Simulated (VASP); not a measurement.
# SrNbO3 (Pm-3m) in VASP: single point with PBEsol

Aim: the single point of SrNbO3 with PBEsol.

Program: VASP 6.6.1. These are calculated values, not measurements. Logs are shortened: lines on timing, memory, paths and dates and some standing lists are left out, and cuts for length are marked.

## Step 1: The cell of the first run

It takes space group Pm-3m (No. 221, cubic). The conventional cell has a = 4.018 Å, b = 4.018 Å, c = 4.018 Å, α = 90.00°, β = 90.00°, γ = 90.00°. Sr (site symmetry m-3m) has 12 O at 2.84 Å and 8 Nb at 3.48 Å within 3.7 Å. Nb (site symmetry m-3m) has 6 O at 2.01 Å within 2.7 Å. Within 2.7 Å of O (site symmetry 4/mmm) lie 2 Nb at 2.01 Å.

## Step 2: Single point, PBEsol

The input, INCAR:

```
SYSTEM = SrNbO3
PREC = Accurate
ENCUT = 520
EDIFF = 1E-7
ISMEAR = 0
SIGMA = 0.1
LREAL = .False.
LASPH = .True.
NELM = 80
ALGO = Normal
ISIF = 2
LWAVE = .False.
LCHARG = .False.
GGA = PS
ISYM = 0
NBANDS = 28
```

The input, KPOINTS:

```
regular mesh
0
Gamma
  9 6 12
  0 0 0
```

The input, POSCAR:

```
SrNbO3
1.0
    4.0180816410      0.0000000000      0.0000000000
    0.0000000000      5.6824255515      0.0000000000
    0.0000000000      2.8412127757      2.8412127757
Sr Nb O
1 1 3
Direct
    0.5000000000      0.5000000000      0.0000000000
    0.0000000000      0.0000000000      0.0000000000
    0.0000000000      0.0000000000      0.5000000000
    0.5000000000      0.0000000000      0.0000000000
    0.0000000000      0.5000000000      0.5000000000
```

Potentials or basis: VASP PAW PBE potentials, release 64 (Sr_sv, Nb_sv, O).

On the command line:

```
$ cat potpaw_PBE.64/Sr_sv/POTCAR potpaw_PBE.64/Nb_sv/POTCAR potpaw_PBE.64/O/POTCAR > POTCAR
$ mpirun -np 1 vasp_std > vasp.out
```

OUTCAR:

```text
SYSTEM = SrNbO3
   PREC = Accurate
   ENCUT = 520
   EDIFF = 1E-7
   ISMEAR = 0
   LREAL = .False.
   LASPH = .True.
   NELM = 80
   ISIF = 2
   GGA = PS
   ISYM = 0

 ion  position               nearest neighbor table
   1  0.500  0.500  0.000-   4 2.84   4 2.84   5 2.84   5 2.84   5 2.84   5 2.84   3 2.84   3 2.84
                             3 2.84   3 2.84   4 2.84   4 2.84   2 3.48   2 3.48   2 3.48   2 3.48
   2  0.000  0.000  0.000-   3 2.01   3 2.01   4 2.01   4 2.01   5 2.01   5 2.01   1 3.48   1 3.48
                             1 3.48   1 3.48   1 3.48   1 3.48   1 3.48   1 3.48
   3  0.000  0.000  0.500-   2 2.01   2 2.01   1 2.84   1 2.84   1 2.84   1 2.84
   4  0.500  0.000  0.000-   2 2.01   2 2.01   1 2.84   1 2.84   1 2.84   1 2.84
   5  0.000  0.500  0.500-   2 2.01   2 2.01   1 2.84   1 2.84   1 2.84   1 2.84

IMPORTANT INFORMATION: All symmetrisations will be switched off!
NOSYMM: (Re-)initialisation of all symmetry stuff for point group C_1.

----------------------------------------------------------------------------------------

                                     Primitive cell

  volume of cell :      64.8718

  direct lattice vectors                    reciprocal lattice vectors
     4.018081641  0.000000000  0.000000000     0.248874983  0.000000000  0.000000000
     0.000000000  5.682425551  0.000000000     0.000000000  0.175981188 -0.175981188
     0.000000000  2.841212776  2.841212776     0.000000000  0.000000000  0.351962376

  length of vectors
     4.018081641  5.682425551  4.018081641     0.248874983  0.248874983  0.351962376

  position of ions in fractional coordinates (direct lattice)
     0.500000000  0.500000000  0.000000000
     0.000000000  0.000000000  0.000000000
     0.000000000  0.000000000  0.500000000
     0.500000000  0.000000000  0.000000000
     0.000000000  0.500000000  0.500000000

  ion indices of the primitive-cell ions
   primitive index   ion index
                 1           1
                 2           2
                 3           3
                 4           4
                 5           5

----------------------------------------------------------------------------------------

 KPOINTS: regular mesh

Automatic generation of k-mesh.
 Grid dimensions read from file:
 generate k-points for:    9    6   12

 Generating k-lattice:

[... 77 lines left out ...]
   ISPIN  =      1    spin polarized calculation?
   LNONCOLLINEAR =      F non collinear calculations
   LSORBIT =      F    spin-orbit coupling
   LASPH  =      T    aspherical Exc in radial PAW
   ENCUT  =  520.0 eV  38.22 Ry    6.18 a.u.   7.47 10.57  7.47*2*pi/ulx,y,z
   NELM   =     80;   NELMIN=  2; NELMDL= -5     # of ELM steps
   EDIFF  = 0.1E-06   stopping-criterion for ELM
   LREAL  =      F    real-space projection
   EDIFFG = 0.1E-05   stopping-criterion for IOM
   NSW    =      0    number of steps for IOM
   IBRION =     -1    ionic relax: 0-MD 1-quasi-New 2-CG
   NFREE  =      0    steps in history (QN), initial steepest desc. (CG)
   ISIF   =      2    stress and relaxation
   ISYM   =      0    0-nonsym 1-usesym 2-fastsym
   POTIM  = 0.5000    time-step for ionic-motion
   TEBEG  =    0.0;   TEEND  =   0.0 temperature during run
   PSTRESS=    0.0 pullay stress
   NELECT =      41.0000    total number of electrons
   NUPDOWN=      -1.0000    fix difference up-down
   EMIN   =  10.00;   EMAX   =-10.00  energy-range for DOS
   EFERMI =   0.00;   METHOD = LEGACY
   ISMEAR =     0;   SIGMA  =   0.10  broadening in eV -4-tet -1-fermi 0-gaus
   EFERMI_NEDOS =   21; number of points for ismear=-14 and -15
   IALGO  =     38    algorithm
   IMIX   =      4    mixing-type and parameters
     AMIX     =   0.40;   BMIX     =  1.00
     AMIX_MAG =   1.60;   BMIX_MAG =  1.00
  volume/ion in A,a.u.               =      12.97        87.56
  Fermi-wavevector in a.u.,A,eV,Ry     =   1.404917  2.654908 26.855071  1.973792
  Thomas-Fermi vector in A             =   2.527431
   LORBIT       =      0    0 simple, 1 ext, 2 COOP (PROOUT), +10 PAW based schemes
   GGA     = PS    functional components
   LHFCALC =     F    Hartree Fock is set to
   AEXX    =    0.0000 exact exchange contribution
   IVDW    =     0    specifies the selected vdW correction
   LEPSILON=     F    determine dielectric tensor
   LRPA    =     F    only Hartree local field effects (RPA)
 non-spin polarized calculation
 Gauss-broadening in eV      SIGMA  =   0.10
  energy-cutoff  :      520.00
  volume of cell :       64.87
 maximum number of plane-waves:      1777
 NGX is ok and might be reduce to    30
   NGX = 15   NGY = 21   NGZ = 15

 number of electron      40.9999985 magnetization

 Free energy of the ion-electron system (eV)
  ---------------------------------------------------
  ext. energy  EPLUGINS =         0.00000000
  ---------------------------------------------------
  free energy    TOTEN  =       -43.07936823 eV

  energy without entropy =      -43.07294414  energy(sigma->0) =      -43.07615619

 E-fermi :   7.8384     XC(G=0): -11.3907

 val. band max:        7.8270807457   @ k =  -0.2222   0.3333   0.3333
 cond. band min:       7.8406248668   @ k =   0.2222   0.3333   0.0833
 fundamental gap:      0.0135441212
 Fermi energy:         7.8384451861

 k-point     1 :       0.0000    0.0000    0.0000
  band No.  band energies     occupation
      1     -48.7758      2.00000
      2     -28.5970      2.00000
      3     -25.0199      2.00000
      4     -25.0199      2.00000
      5     -25.0089      2.00000
      6     -12.8199      2.00000
[... 733 lines left out ...]
     27      11.8213      0.00000
     28      12.5931      0.00000

 [... further k-points ...]
[... 5 lines left out ...]
  --------------------------------------------------------------------------------------
  -------------------------------------------------------------------------------------
  Total        0.1319740     -0.0728848     -0.0731487      0.0000011      0.0002479      0.0000014
  in kB        3.2594384     -1.8000766     -1.8065943      0.0000279      0.0061214      0.0000336
  external PRESSURE =      -0.1157442 kB  Pullay stress =       0.0000000 kB

 VOLUME and BASIS-vectors are now :
 -----------------------------------------------------------------------------
  energy-cutoff  :      520.00
  volume of cell :       64.87
      direct lattice vectors                 reciprocal lattice vectors
     4.018081641  0.000000000  0.000000000     0.248874983  0.000000000  0.000000000
     0.000000000  5.682425551  0.000000000     0.000000000  0.175981188 -0.175981188
     0.000000000  2.841212776  2.841212776     0.000000000  0.000000000  0.351962376

 POSITION                                       TOTAL-FORCE (eV/Angst)
 -----------------------------------------------------------------------------------
      2.00904      2.84121      0.00000        -0.000000      0.000000      0.000000
      0.00000      0.00000      0.00000        -0.000000     -0.000000      0.000000
      0.00000      1.42061      1.42061         0.000000      0.000000     -0.000000
      2.00904      0.00000      0.00000         0.000000     -0.000000     -0.000000
      0.00000      4.26182      1.42061        -0.000000     -0.000000      0.000000
 -----------------------------------------------------------------------------------
    total drift:                               -0.000001     -0.000000      0.000001

  FREE ENERGIE OF THE ION-ELECTRON SYSTEM (eV)
  ---------------------------------------------------
  free  energy   TOTEN  =       -43.0793682295 eV

  energy  without entropy=      -43.0729441448  energy(sigma->0) =      -43.07615619
```

Wall time 8.8 min (1 thread of Oxide Virtual Turin-like, shared host); peak memory 0.6 GiB.

What came out:

* Free energy: -43.0794 eV
* Pressure: 0.0 GPa

Levels at points of the mesh, in eV from the Fermi level:
| k point | band 18 | band 19 | band 20 | band 21 | band 22 | band 23 |
| --- | --- | --- | --- | --- | --- | --- |
| (0.00, 0.00, 0.00) | -4.12 | -4.12 | -4.11 | -1.32 | -1.31 | -1.31 |
| (0.00, 0.50, 0.00) | -5.55 | -4.33 | -4.32 | -1.00 | 1.40 | 1.41 |
| (0.00, 0.00, 0.50) | -5.21 | -4.79 | -3.79 | 1.45 | 1.45 | 2.31 |
| (0.00, 0.50, 0.50) | -5.55 | -4.33 | -4.32 | -1.00 | 1.40 | 1.41 |

Caveat: the PAW data sets were made with another functional, which shifts forces and pressure a little; an odd number of electrons without spin polarisation forces a metal; a magnetic or distorted state may lie lower.
